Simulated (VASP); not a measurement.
# GdMg3 (Fm-3m) in VASP: single point with PBEsol+D3(BJ)

Aim: the single point of GdMg3 with PBEsol+D3(BJ).

Program: VASP 6.6.1. These are calculated values, not measurements. Logs are shortened: lines on timing, memory, paths and dates and some standing lists are left out, and cuts for length are marked.

### Step 1. The cell of the first run

The structure is cubic, space group Fm-3m (No. 225). Conventional cell: a = 7.310 Å, b = 7.310 Å, c = 7.310 Å, α = 90.00°, β = 90.00°, γ = 90.00°. Within 4.2 Å of Gd (site symmetry m-3m) lie 14 Mg at 3.17 to 3.66 Å. Within 4.2 Å of Mg (site symmetry m-3m) lie 8 Mg at 3.17 Å and 6 Gd at 3.65 Å. Within 4.2 Å of Mg (site symmetry -43m) lie 4 Gd at 3.17 Å and 10 Mg at 3.17 to 3.66 Å.

### Step 2. Single point, PBEsol+D3(BJ)

Input file INCAR:

```
SYSTEM = GdMg3
ALGO = Normal
EDIFF = 1E-6
ENCUT = 600
GGA = PS
GGA_COMPAT = .False.
ISIF = 2
ISMEAR = 1
IVDW = 12
LASPH = .True.
LCHARG = .False.
LMAXMIX = 6
LREAL = .False.
LWAVE = .False.
NBANDS = 34
NELM = 200
PREC = Accurate
SIGMA = 0.1
```

Input file KPOINTS:

```
k-points
0
Gamma
  6 6 6
  0 0 0
```

Input file POSCAR:

```
GdMg3
1.0
    0.0000000000      3.6550000000      3.6550000000
    7.3100000000      0.0000000000      7.3100000000
    3.6550000000      3.6550000000      0.0000000000
Gd Mg
2 6
Direct
    0.0000000000      0.0000000000      0.0000000000
    0.0000000000      0.5000000000      0.0000000000
    0.5000000000      0.2500000000      0.5000000000
    0.2500000000      0.1250000000      0.2500000000
    0.7500000000      0.3750000000      0.7500000000
    0.5000000000      0.7500000000      0.5000000000
    0.2500000000      0.6250000000      0.2500000000
    0.7500000000      0.8750000000      0.7500000000
```

Potentials or basis: VASP PAW PBE potentials, release 64 (Gd, Mg).

Run with:

```sh
$ cat potpaw_PBE.64/Gd/POTCAR potpaw_PBE.64/Mg/POTCAR > POTCAR
$ mpirun -np 1 vasp_std > vasp.out
```

OUTCAR:

```text
SYSTEM = GdMg3
   EDIFF = 1E-6
   ENCUT = 600
   GGA = PS
   ISIF = 2
   ISMEAR = 1
   IVDW = 12
   LASPH = .True.
   LREAL = .False.
   NELM = 200
   PREC = Accurate
 IVDW          = 12

 ion  position               nearest neighbor table
   1  0.000  0.000  0.000-   4 3.17   8 3.17   8 3.17   5 3.17   7 3.17   8 3.17   4 3.17   4 3.17

   2  0.000  0.500  0.000-   5 3.17   7 3.17   4 3.17   5 3.17   5 3.17   8 3.17   7 3.17   7 3.17

   3  0.500  0.250  0.500-   4 3.17   5 3.17   4 3.17   4 3.17   7 3.17   8 3.17   5 3.17   5 3.17

   4  0.250  0.125  0.250-   1 3.17   3 3.17   1 3.17   2 3.17   1 3.17   6 3.17   3 3.17   3 3.17
                             5 3.65   8 3.65   8 3.65   5 3.65   8 3.65   5 3.65
   5  0.750  0.375  0.750-   2 3.17   3 3.17   1 3.17   3 3.17   3 3.17   6 3.17   2 3.17   2 3.17
                             4 3.65   7 3.65   4 3.65   4 3.65   7 3.65   7 3.65
   6  0.500  0.750  0.500-   7 3.17   8 3.17   4 3.17   5 3.17   7 3.17   7 3.17   8 3.17   8 3.17

   7  0.250  0.625  0.250-   2 3.17   6 3.17   1 3.17   2 3.17   3 3.17   2 3.17   6 3.17   6 3.17
                             5 3.65   8 3.65   5 3.65   5 3.65   8 3.65   8 3.65
   8  0.750  0.875  0.750-   1 3.17   6 3.17   6 3.17   2 3.17   3 3.17   6 3.17   1 3.17   1 3.17
                             4 3.65   7 3.65   7 3.65   4 3.65   7 3.65   4 3.65

  LATTYP: Found a trigonal (rhomboedric) cell.
 ALAT       =     8.9528850099
 COS(alpha) =     0.8333333333

  Lattice vectors:

 A1 = (   3.6550000000,  -7.3100000000,   3.6550000000)
 A2 = (   7.3100000000,  -3.6550000000,   3.6550000000)
 A3 = (   3.6550000000,  -3.6550000000,   7.3100000000)

Analysis of symmetry for initial positions (statically):
=====================================================================
 Subroutine PRICEL returns following result:

  LATTYP: Found a face centered cubic cell.
 ALAT       =     7.3100000000

  Lattice vectors:

 A1 = (   0.0000000000,   3.6550000000,   3.6550000000)
 A2 = (   3.6550000000,   0.0000000000,   3.6550000000)
 A3 = (   3.6550000000,   3.6550000000,   0.0000000000)

   2 primitive cells build up your supercell.

 Routine SETGRP: Setting up the symmetry group for a
 trigonal (rhombohedral) supercell.

 Subroutine GETGRP returns: Found 12 space group operations
 (whereof 12 operations were pure point group operations)
 out of a pool of 12 trial point group operations.

The static configuration has the point symmetry D_3d.

Analysis of symmetry for dynamics (positions and initial velocities):
=====================================================================
 Subroutine PRICEL returns following result:

  LATTYP: Found a face centered cubic cell.
 ALAT       =     7.3100000000

  Lattice vectors:

 A1 = (   0.0000000000,   3.6550000000,   3.6550000000)
 A2 = (   3.6550000000,   0.0000000000,   3.6550000000)
 A3 = (   3.6550000000,   3.6550000000,   0.0000000000)

   2 primitive cells build up your supercell.

 Routine SETGRP: Setting up the symmetry group for a
 trigonal (rhombohedral) supercell.

 Subroutine GETGRP returns: Found 12 space group operations
 (whereof 12 operations were pure point group operations)
 out of a pool of 12 trial point group operations.

The dynamic configuration has the point symmetry D_3d.

 Subroutine INISYM returns: Found 12 space group operations
 (whereof 12 operations are pure point group operations),
 and found     2 'primitive' translations

----------------------------------------------------------------------------------------

                                     Primitive cell

  volume of cell :      97.6545

  direct lattice vectors                    reciprocal lattice vectors
     0.000000000  3.655000000  3.655000000    -0.136798906  0.136798906  0.136798906
     3.655000000  0.000000000  3.655000000     0.136798906 -0.136798906  0.136798906
     3.655000000  3.655000000  0.000000000     0.136798906  0.136798906 -0.136798906

  length of vectors
     5.168950570  5.168950570  5.168950570     0.236942655  0.236942655  0.236942655

  position of ions in fractional coordinates (direct lattice)
     0.000000000  0.000000000  0.000000000
     0.500000000  0.500000000  0.500000000
     0.250000000  0.250000000  0.250000000
     0.750000000  0.750000000  0.750000000

  ion indices of the primitive-cell ions
   primitive index   ion index
                 1           1
                 2           3
                 3           4
                 4           8

----------------------------------------------------------------------------------------

 KPOINTS: k-points

Automatic generation of k-mesh.
 Grid dimensions read from file:
 generate k-points for:    6    6    6

 Generating k-lattice:

  Cartesian coordinates                     Fractional coordinates (reciprocal lattice)
    -0.022799818  0.022799818  0.022799818     0.166666667  0.000000000  0.000000000
     0.011399909 -0.011399909  0.011399909     0.000000000  0.166666667  0.000000000
     0.022799818  0.022799818 -0.022799818     0.000000000  0.000000000  0.166666667

  Length of vectors
     0.039490442  0.019745221  0.039490442

  Shift w.r.t. Gamma in fractional coordinates (k-lattice)
     0.000000000  0.000000000  0.000000000

 Subroutine IBZKPT returns following result:
 ===========================================

 Found     32 irreducible k-points:

 Following reciprocal coordinates:
            Coordinates               Weight
  0.000000  0.000000  0.000000      1.000000
  0.166667  0.000000  0.000000      6.000000
  0.333333  0.000000  0.000000      6.000000
  0.500000  0.000000  0.000000      3.000000
  0.000000  0.166667  0.000000      2.000000
  0.166667  0.166667  0.000000      6.000000
[... 16 lines left out ...]
 -0.333333  0.000000  0.166667     12.000000
 -0.166667  0.000000  0.166667      6.000000
 [... further k-points ...]
   k-points           NKPTS =     32   k-points in BZ     NKDIM =     32   number of bands    NBANDS=     34
   number of dos      NEDOS =    301   number of ions     NIONS =      8
   total plane-waves  NPLWV = 148176
   dimension x,y,z NGX =    42 NGY =   84 NGZ =   42
   dimension x,y,z NGXF=    84 NGYF=  168 NGZF=   84
   ions per type =               2   6
   NGX,Y,Z   is equivalent  to a cutoff of  13.51, 13.51, 13.51 a.u.
   NGXF,Y,Z  is equivalent  to a cutoff of  27.02, 27.02, 27.02 a.u.
 SYSTEM =  GdMg3
   PREC   = accura    normal or accurate (medium, high low for compatibility)
   ISTART =      0    job   : 0-new  1-cont  2-samecut
   ICHARG =      2    charge: 1-file 2-atom 10-const
   ISPIN  =      1    spin polarized calculation?
   LNONCOLLINEAR =      F non collinear calculations
   LSORBIT =      F    spin-orbit coupling
   LASPH  =      T    aspherical Exc in radial PAW
   ENCUT  =  600.0 eV  44.10 Ry    6.64 a.u.  10.32 20.65 10.32*2*pi/ulx,y,z
   NELM   =    200;   NELMIN=  2; NELMDL= -5     # of ELM steps
   EDIFF  = 0.1E-05   stopping-criterion for ELM
   LREAL  =      F    real-space projection
   EDIFFG = 0.1E-04   stopping-criterion for IOM
   NSW    =      0    number of steps for IOM
   IBRION =     -1    ionic relax: 0-MD 1-quasi-New 2-CG
   NFREE  =      0    steps in history (QN), initial steepest desc. (CG)
   ISIF   =      2    stress and relaxation
   ISYM   =      2    0-nonsym 1-usesym 2-fastsym
   POTIM  = 0.5000    time-step for ionic-motion
   TEBEG  =    0.0;   TEEND  =   0.0 temperature during run
   PSTRESS=    0.0 pullay stress
   NELECT =      48.0000    total number of electrons
   NUPDOWN=      -1.0000    fix difference up-down
   EMIN   =  10.00;   EMAX   =-10.00  energy-range for DOS
   EFERMI =   0.00;   METHOD = LEGACY
   ISMEAR =     1;   SIGMA  =   0.10  broadening in eV -4-tet -1-fermi 0-gaus
   EFERMI_NEDOS =   21; number of points for ismear=-14 and -15
   IALGO  =     38    algorithm
   IMIX   =      4    mixing-type and parameters
     AMIX     =   0.40;   BMIX     =  1.00
     AMIX_MAG =   1.60;   BMIX_MAG =  1.00
  volume/ion in A,a.u.               =      24.41       164.75
  Fermi-wavevector in a.u.,A,eV,Ry     =   1.025450  1.937820 14.307178  1.051548
  Thomas-Fermi vector in A             =   2.159291
   LORBIT       =      0    0 simple, 1 ext, 2 COOP (PROOUT), +10 PAW based schemes
   GGA     = PS    functional components
   LHFCALC =     F    Hartree Fock is set to
   AEXX    =    0.0000 exact exchange contribution
   IVDW    =    12    specifies the selected vdW correction
   LEPSILON=     F    determine dielectric tensor
   LRPA    =     F    only Hartree local field effects (RPA)
 non-spin polarized calculation
 Methfessel and Paxton  Order N= 1 SIGMA  =   0.10
  energy-cutoff  :      600.00
  volume of cell :      195.31
 maximum number of plane-waves:      6561
 NGX is ok and might be reduce to    42
   NGX = 21   NGY = 41   NGZ = 21

 number of electron      47.9999986 magnetization

 Free energy of the ion-electron system (eV)
  ---------------------------------------------------
  ext. energy  EPLUGINS =         0.00000000
  ---------------------------------------------------
  free energy    TOTEN  =       -19.95402887 eV

  energy without entropy =      -19.75043462  energy(sigma->0) =      -19.88616412

 E-fermi :   2.5093     XC(G=0):  -9.1839

 val. band max:        2.5092850643   @ k =   0.3333   0.3333   0.0000
 cond. band min:       2.5098687253   @ k =  -0.3333   0.1667   0.3333
 fundamental gap:      0.0005836610
 Fermi energy:         2.5093198137

 k-point     1 :       0.0000    0.0000    0.0000
  band No.  band energies     occupation
      1     -39.6727      2.00000
      2     -39.6722      2.00000
      3     -17.7780      2.00000
      4     -17.7534      2.00000
      5     -17.7534      2.00000
      6     -17.7492      2.00000
[... 26 lines left out ...]
     33       4.1311     -0.00000
     34       4.5028     -0.00000
[... 820 lines left out ...]
      4     -17.7645      2.00000
      5     -17.7634      2.00000
      6     -17.7573      2.00000
[... 26 lines left out ...]
     33       3.9793     -0.00000
     34       4.0087     -0.00000

 [... further k-points ...]

------------------------ aborting loop because EDIFF is reached ----------------------------------------

 Edisp (eV)   -2.67544

 E8    (eV) :    -1.8579

  FORCE on cell =-STRESS in cart. coord.  units (eV):
  Direction    XX          YY          ZZ          XY          YZ          ZX
  --------------------------------------------------------------------------------------
  -------------------------------------------------------------------------------------
  Total      -3.61665    -3.61665    -3.61665    -0.01432    -0.01432     0.01432
  in kB     -29.66849   -29.66849   -29.66849    -0.11746    -0.11746     0.11746
  external pressure =      -29.67 kB  Pullay stress =        0.00 kB

 VOLUME and BASIS-vectors are now :
 -----------------------------------------------------------------------------
  energy-cutoff  :      600.00
  volume of cell :      195.31
      direct lattice vectors                 reciprocal lattice vectors
     0.000000000  3.655000000  3.655000000    -0.136798906  0.136798906  0.136798906
     7.310000000  0.000000000  7.310000000     0.068399453 -0.068399453  0.068399453
     3.655000000  3.655000000  0.000000000     0.136798906  0.136798906 -0.136798906

 POSITION                                       TOTAL-FORCE (eV/Angst)
 -----------------------------------------------------------------------------------
      0.00000      0.00000      0.00000        -0.000000     -0.000000     -0.000000
      3.65500      0.00000      3.65500        -0.000000     -0.000000     -0.000000
      3.65500      3.65500      3.65500        -0.000000     -0.000000     -0.000000
      1.82750      1.82750      1.82750         0.001081     -0.001081      0.001081
      5.48250      5.48250      5.48250        -0.001081      0.001081     -0.001081
      7.31000      3.65500      7.31000        -0.000000     -0.000000     -0.000000
      5.48250      1.82750      5.48250         0.001081     -0.001081      0.001081
      9.13750      5.48250      9.13750        -0.001081      0.001081     -0.001081
 -----------------------------------------------------------------------------------
    total drift:                                0.000000      0.000000      0.000000

  FREE ENERGIE OF THE ION-ELECTRON SYSTEM (eV)
  ---------------------------------------------------
  free  energy   TOTEN  =       -22.6294648333 eV

  energy  without entropy=      -22.4258705852  energy(sigma->0) =      -22.56160008
```

Run time: 14 min. Hardware: 1 thread of Intel Xeon 8481C, shared host; peak memory 0.54 GiB.

Results:

* Free energy: -22.6295 eV
* Pressure: -3.0 GPa
* Band gap on the k mesh: zero (bands 24 and 25 overlap by 0.01 eV)
* Dispersion energy per atom: -0.334 eV

Caveat: three body term missing; the PAW data sets were made with another functional, which shifts forces and pressure a little; spin-orbit coupling is left out, which moves the levels of the heavy elements; semilocal functionals describe open f shells poorly, which spoils levels, moments and volumes. Spin polarisation is off, so any magnetic state and its effect on volume and gap are missing.
